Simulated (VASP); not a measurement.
# ScHg (Pm-3m) in VASP: single point with PBEsol

Aim: the single point of ScHg with PBEsol.

Everything below comes from runs of VASP 6.6.1. Logs are shortened: lines on timing, memory, paths and dates and some standing lists are left out, and cuts for length are marked.

## (1) The cell of the first run

The structure is cubic, space group Pm-3m (No. 221). Conventional cell: a = 3.480 Å, b = 3.480 Å, c = 3.480 Å, α = 90.00°, β = 90.00°, γ = 90.00°. Within 4.0 Å of Sc (site symmetry m-3m) lie 8 Hg at 3.01 Å and 6 Sc at 3.48 Å. Hg (site symmetry m-3m) has 8 Sc at 3.01 Å and 6 Hg at 3.48 Å within 4.0 Å.

## (2) Single point, PBEsol

Input file INCAR:

```
  ALGO = Normal
  EDIFF = 1E-6
  ENCUT = 520
  GGA = PS
  ISIF = 2
  ISMEAR = 0
  LASPH = True
  LCHARG = False
  LREAL = False
  LWAVE = False
  NBANDS = 18
  NELM = 80
  PREC = Accurate
  SIGMA = 0.15
```

Input file KPOINTS:

```
k-points
0
Gamma
  14 14 14
```

Input file POSCAR:

```
ScHg
1.0
    3.4800000000      0.0000000000      0.0000000000
    0.0000000000      3.4800000000      0.0000000000
    0.0000000000      0.0000000000      3.4800000000
Sc Hg
1 1
Direct
    0.5000000000      0.5000000000      0.5000000000
    0.0000000000      0.0000000000      0.0000000000
```

Potentials or basis: VASP PAW PBE potentials, release 64 (Sc_sv, Hg).

On the command line:

```sh
$ cat potpaw_PBE.64/Sc_sv/POTCAR potpaw_PBE.64/Hg/POTCAR > POTCAR
$ mpirun -np 1 vasp_std > vasp.out
```

OUTCAR:

```text
EDIFF = 1E-6
   ENCUT = 520
   GGA = PS
   ISIF = 2
   ISMEAR = 0
   LASPH = True
   LREAL = False
   NELM = 80
   PREC = Accurate

 ion  position               nearest neighbor table
   1  0.500  0.500  0.500-   2 3.01   2 3.01   2 3.01   2 3.01   2 3.01   2 3.01   2 3.01   2 3.01

   2  0.000  0.000  0.000-   1 3.01   1 3.01   1 3.01   1 3.01   1 3.01   1 3.01   1 3.01   1 3.01

  LATTYP: Found a simple cubic cell.
 ALAT       =     3.4800000000

  Lattice vectors:

 A1 = (   3.4800000000,   0.0000000000,   0.0000000000)
 A2 = (   0.0000000000,   3.4800000000,   0.0000000000)
 A3 = (   0.0000000000,   0.0000000000,   3.4800000000)

Analysis of symmetry for initial positions (statically):
=====================================================================
 Subroutine PRICEL returns:
 Original cell was already a primitive cell.

 Routine SETGRP: Setting up the symmetry group for a
 simple cubic supercell.

 Subroutine GETGRP returns: Found 48 space group operations
 (whereof 48 operations were pure point group operations)
 out of a pool of 48 trial point group operations.

The static configuration has the point symmetry O_h .

Analysis of symmetry for dynamics (positions and initial velocities):
=====================================================================
 Subroutine PRICEL returns:
 Original cell was already a primitive cell.

 Routine SETGRP: Setting up the symmetry group for a
 simple cubic supercell.

 Subroutine GETGRP returns: Found 48 space group operations
 (whereof 48 operations were pure point group operations)
 out of a pool of 48 trial point group operations.

The dynamic configuration has the point symmetry O_h .

 Subroutine INISYM returns: Found 48 space group operations
 (whereof 48 operations are pure point group operations),
 and found     1 'primitive' translations

----------------------------------------------------------------------------------------

                                     Primitive cell

  volume of cell :      42.1442

  direct lattice vectors                    reciprocal lattice vectors
     3.480000000  0.000000000  0.000000000     0.287356322  0.000000000  0.000000000
     0.000000000  3.480000000  0.000000000     0.000000000  0.287356322  0.000000000
     0.000000000  0.000000000  3.480000000     0.000000000  0.000000000  0.287356322

  length of vectors
     3.480000000  3.480000000  3.480000000     0.287356322  0.287356322  0.287356322

  position of ions in fractional coordinates (direct lattice)
     0.500000000  0.500000000  0.500000000
     0.000000000  0.000000000  0.000000000

  ion indices of the primitive-cell ions
   primitive index   ion index
                 1           1
                 2           2

----------------------------------------------------------------------------------------

 KPOINTS: k-points

Automatic generation of k-mesh.
 Grid dimensions read from file:
 generate k-points for:   14   14   14

 Generating k-lattice:

  Cartesian coordinates                     Fractional coordinates (reciprocal lattice)
     0.020525452  0.000000000  0.000000000     0.071428571  0.000000000  0.000000000
     0.000000000  0.020525452  0.000000000     0.000000000  0.071428571  0.000000000
     0.000000000  0.000000000  0.020525452     0.000000000  0.000000000  0.071428571

  Length of vectors
     0.020525452  0.020525452  0.020525452

  Shift w.r.t. Gamma in fractional coordinates (k-lattice)
     0.000000000  0.000000000  0.000000000

 Subroutine IBZKPT returns following result:
 ===========================================

 Found    120 irreducible k-points:

 Following reciprocal coordinates:
            Coordinates               Weight
  0.000000  0.000000  0.000000      1.000000
  0.071429  0.000000  0.000000      6.000000
  0.142857  0.000000  0.000000      6.000000
  0.214286  0.000000  0.000000      6.000000
  0.285714  0.000000  0.000000      6.000000
  0.357143  0.000000  0.000000      6.000000
[... 16 lines left out ...]
  0.285714  0.214286  0.000000     24.000000
  0.357143  0.214286  0.000000     24.000000
 [... further k-points ...]
   k-points           NKPTS =    120   k-points in BZ     NKDIM =    120   number of bands    NBANDS=     18
   number of dos      NEDOS =    301   number of ions     NIONS =      2
   total plane-waves  NPLWV =  21952
   dimension x,y,z NGX =    28 NGY =   28 NGZ =   28
   dimension x,y,z NGXF=    56 NGYF=   56 NGZF=   56
   ions per type =               1   1
   NGX,Y,Z   is equivalent  to a cutoff of  13.38, 13.38, 13.38 a.u.
   NGXF,Y,Z  is equivalent  to a cutoff of  26.75, 26.75, 26.75 a.u.
 SYSTEM =  unknown system
   PREC   = accura    normal or accurate (medium, high low for compatibility)
   ISTART =      0    job   : 0-new  1-cont  2-samecut
   ICHARG =      2    charge: 1-file 2-atom 10-const
   ISPIN  =      1    spin polarized calculation?
   LNONCOLLINEAR =      F non collinear calculations
   LSORBIT =      F    spin-orbit coupling
   LASPH  =      T    aspherical Exc in radial PAW
   ENCUT  =  520.0 eV  38.22 Ry    6.18 a.u.   6.47  6.47  6.47*2*pi/ulx,y,z
   NELM   =     80;   NELMIN=  2; NELMDL= -5     # of ELM steps
   EDIFF  = 0.1E-05   stopping-criterion for ELM
   LREAL  =      F    real-space projection
   EDIFFG = 0.1E-04   stopping-criterion for IOM
   NSW    =      0    number of steps for IOM
   IBRION =     -1    ionic relax: 0-MD 1-quasi-New 2-CG
   NFREE  =      0    steps in history (QN), initial steepest desc. (CG)
   ISIF   =      2    stress and relaxation
   ISYM   =      2    0-nonsym 1-usesym 2-fastsym
   POTIM  = 0.5000    time-step for ionic-motion
   TEBEG  =    0.0;   TEEND  =   0.0 temperature during run
   PSTRESS=    0.0 pullay stress
   NELECT =      23.0000    total number of electrons
   NUPDOWN=      -1.0000    fix difference up-down
   EMIN   =  10.00;   EMAX   =-10.00  energy-range for DOS
   EFERMI =   0.00;   METHOD = LEGACY
   ISMEAR =     0;   SIGMA  =   0.15  broadening in eV -4-tet -1-fermi 0-gaus
   EFERMI_NEDOS =   21; number of points for ismear=-14 and -15
   IALGO  =     38    algorithm
   IMIX   =      4    mixing-type and parameters
     AMIX     =   0.40;   BMIX     =  1.00
     AMIX_MAG =   1.60;   BMIX_MAG =  1.00
  volume/ion in A,a.u.               =      21.07       142.20
  Fermi-wavevector in a.u.,A,eV,Ry     =   1.337842  2.528155 24.352000  1.789822
  Thomas-Fermi vector in A             =   2.466359
   LORBIT       =      0    0 simple, 1 ext, 2 COOP (PROOUT), +10 PAW based schemes
   GGA     = PS    functional components
   LHFCALC =     F    Hartree Fock is set to
   AEXX    =    0.0000 exact exchange contribution
   IVDW    =     0    specifies the selected vdW correction
   LEPSILON=     F    determine dielectric tensor
   LRPA    =     F    only Hartree local field effects (RPA)
 non-spin polarized calculation
 Gauss-broadening in eV      SIGMA  =   0.15
  energy-cutoff  :      520.00
  volume of cell :       42.14
 maximum number of plane-waves:      1165
 NGX is ok and might be reduce to    28
   NGX = 13   NGY = 13   NGZ = 13

 number of electron      22.9999996 magnetization

 Free energy of the ion-electron system (eV)
  ---------------------------------------------------
  ext. energy  EPLUGINS =         0.00000000
  ---------------------------------------------------
  free energy    TOTEN  =        -8.26638531 eV

  energy without entropy =       -8.24155272  energy(sigma->0) =       -8.25396902

 E-fermi :   4.4346     XC(G=0): -11.1777

 val. band max:        4.4324944393   @ k =   0.2143   0.2143   0.1429
 cond. band min:       4.4379709268   @ k =   0.3571   0.2143   0.2143
 fundamental gap:      0.0054764874
 Fermi energy:         4.4346283089

 k-point     1 :       0.0000    0.0000    0.0000
  band No.  band energies     occupation
      1     -45.4487      2.00000
      2     -24.1081      2.00000
      3     -24.1081      2.00000
      4     -24.1081      2.00000
      5      -4.1998      2.00000
      6      -3.5661      2.00000
[... 10 lines left out ...]
     17       9.3839      0.00000
     18       9.3839      0.00000

 k-point     2 :       0.0714    0.0000    0.0000
  band No.  band energies     occupation
      1     -45.4483      2.00000
      2     -24.1145      2.00000
      3     -24.1077      2.00000
      4     -24.1077      2.00000
      5      -4.1257      2.00000
      6      -3.5568      2.00000
[... 10 lines left out ...]
     17       9.6339      0.00000
     18       9.6339      0.00000

 k-point     3 :       0.1429    0.0000    0.0000
  band No.  band energies     occupation
      1     -45.4469      2.00000
      2     -24.1322      2.00000
      3     -24.1065      2.00000
      4     -24.1065      2.00000
      5      -3.9225      2.00000
      6      -3.5303      2.00000
[... 10 lines left out ...]
     17      10.2545      0.00000
     18      10.2545      0.00000

 k-point     4 :       0.2143    0.0000    0.0000
  band No.  band energies     occupation
      1     -45.4450      2.00000
      2     -24.1578      2.00000
      3     -24.1049      2.00000
      4     -24.1049      2.00000
      5      -3.6769      2.00000
      6      -3.4916      2.00000
[... 375 lines left out ...]
      4     -24.1010      2.00000
      5      -3.4790      2.00000
      6      -3.1460      2.00000
[... 10 lines left out ...]
     17       8.9018      0.00000
     18      12.0388      0.00000

 k-point    23 :       0.2857    0.2143    0.0000
  band No.  band energies     occupation
      1     -45.4392      2.00000
      2     -24.1801      2.00000
      3     -24.1493      2.00000
      4     -24.0988      2.00000
      5      -3.4350      2.00000
      6      -3.1688      2.00000
[... 10 lines left out ...]
     17       9.2935      0.00000
     18      12.6992      0.00000

 k-point    24 :       0.3571    0.2143    0.0000
  band No.  band energies     occupation
      1     -45.4374      2.00000
      2     -24.2041      2.00000
      3     -24.1468      2.00000
      4     -24.0968      2.00000
      5      -3.3988      2.00000
      6      -3.2063      2.00000
[... 10 lines left out ...]
     17       9.8527      0.00000
     18      13.4598      0.00000

 [... further k-points ...]

------------------------ aborting loop because EDIFF is reached ----------------------------------------

  FORCE on cell =-STRESS in cart. coord.  units (eV):
  Direction    XX          YY          ZZ          XY          YZ          ZX
  --------------------------------------------------------------------------------------
  -------------------------------------------------------------------------------------
  Total       -0.2050630     -0.2050630     -0.2050630      0.0000000      0.0000000     -0.0000000
  in kB       -7.7957902     -7.7957902     -7.7957902      0.0000000      0.0000000     -0.0000000
  external PRESSURE =      -7.7957902 kB  Pullay stress =       0.0000000 kB

 VOLUME and BASIS-vectors are now :
 -----------------------------------------------------------------------------
  energy-cutoff  :      520.00
  volume of cell :       42.14
      direct lattice vectors                 reciprocal lattice vectors
     3.480000000  0.000000000  0.000000000     0.287356322  0.000000000  0.000000000
     0.000000000  3.480000000  0.000000000     0.000000000  0.287356322  0.000000000
     0.000000000  0.000000000  3.480000000     0.000000000  0.000000000  0.287356322

 POSITION                                       TOTAL-FORCE (eV/Angst)
 -----------------------------------------------------------------------------------
      1.74000      1.74000      1.74000         0.000000      0.000000      0.000000
      0.00000      0.00000      0.00000         0.000000      0.000000      0.000000
 -----------------------------------------------------------------------------------
    total drift:                                0.000000      0.000000      0.000000

  FREE ENERGIE OF THE ION-ELECTRON SYSTEM (eV)
  ---------------------------------------------------
  free  energy   TOTEN  =        -8.2663853084 eV

  energy  without entropy=       -8.2415527221  energy(sigma->0) =       -8.25396902
```

It took 28 s on 1 thread of Intel Xeon 6975P-C (Granite Rapids), shared host; peak memory 0.23 GiB.

Results:

```yaml
Free_energy: -8.2664 eV
Pressure: -0.8 GPa
Band_gap_on_the_k_mesh: zero (an odd number of electrons rules out a gap without spin polarisation)
```

Levels at points of the mesh, in eV from the Fermi level:
```
           k point  band 9  band 10  band 11  band 12  band 13  band 14  band 15  band 16
(0.00, 0.00, 0.00)   -7.15    -7.15     0.32     0.32     2.47     2.47     2.47     4.95
(0.50, 0.00, 0.00)   -7.07    -5.07    -3.89    -0.02     0.80     0.80     2.26     3.16
(0.50, 0.50, 0.00)   -6.65    -4.08    -1.00    -1.00     0.58     2.06     2.06     2.95
(0.50, 0.50, 0.50)   -6.63    -1.79    -1.79    -1.79    -0.88     3.01     3.01     5.44
```

Caveat: the PAW data sets were made with another functional, which shifts forces and pressure a little; spin-orbit coupling is left out, which moves the levels of the heavy elements.
